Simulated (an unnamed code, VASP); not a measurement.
## One calculation of TiRh, two programs

```
Ti Rh
1.0
     2.92752    0.00000    0.00000
     0.00000    2.92752    0.00000
     0.00000    0.00000    3.28220
Ti Rh
1 1
Cartesian
  1.4638 1.4638 1.6411
  0.0000 0.0000 0.0000
```

Change from the starting cell: volume scaled by 0.9405.

Alike in both runs: task single point; functional PBE; k mesh 11 × 11 × 10; occupations fermi-dirac, width 0.05 eV; no spin polarisation.

```csv
,VASP,unnamed code
version,VASP 6.6.1,unnamed code
potentials or method,"VASP PAW PBE potentials, release 64 (Ti_sv, Rh_pv), cutoff 520 eV","all-electron LAPW, scalar-relativistic"
```

|  | VASP | unnamed code | unnamed code less VASP |
| --- | --- | --- | --- |
| pressure (GPa) | 13.9 | 14.0 | +0.07 |
| largest component of the traceless stress (GPa) | 2.25 | 2.23 | -0.026 |

The unnamed code ran all-electron here, so the differences hold the error of VASP's frozen core and of both bases.
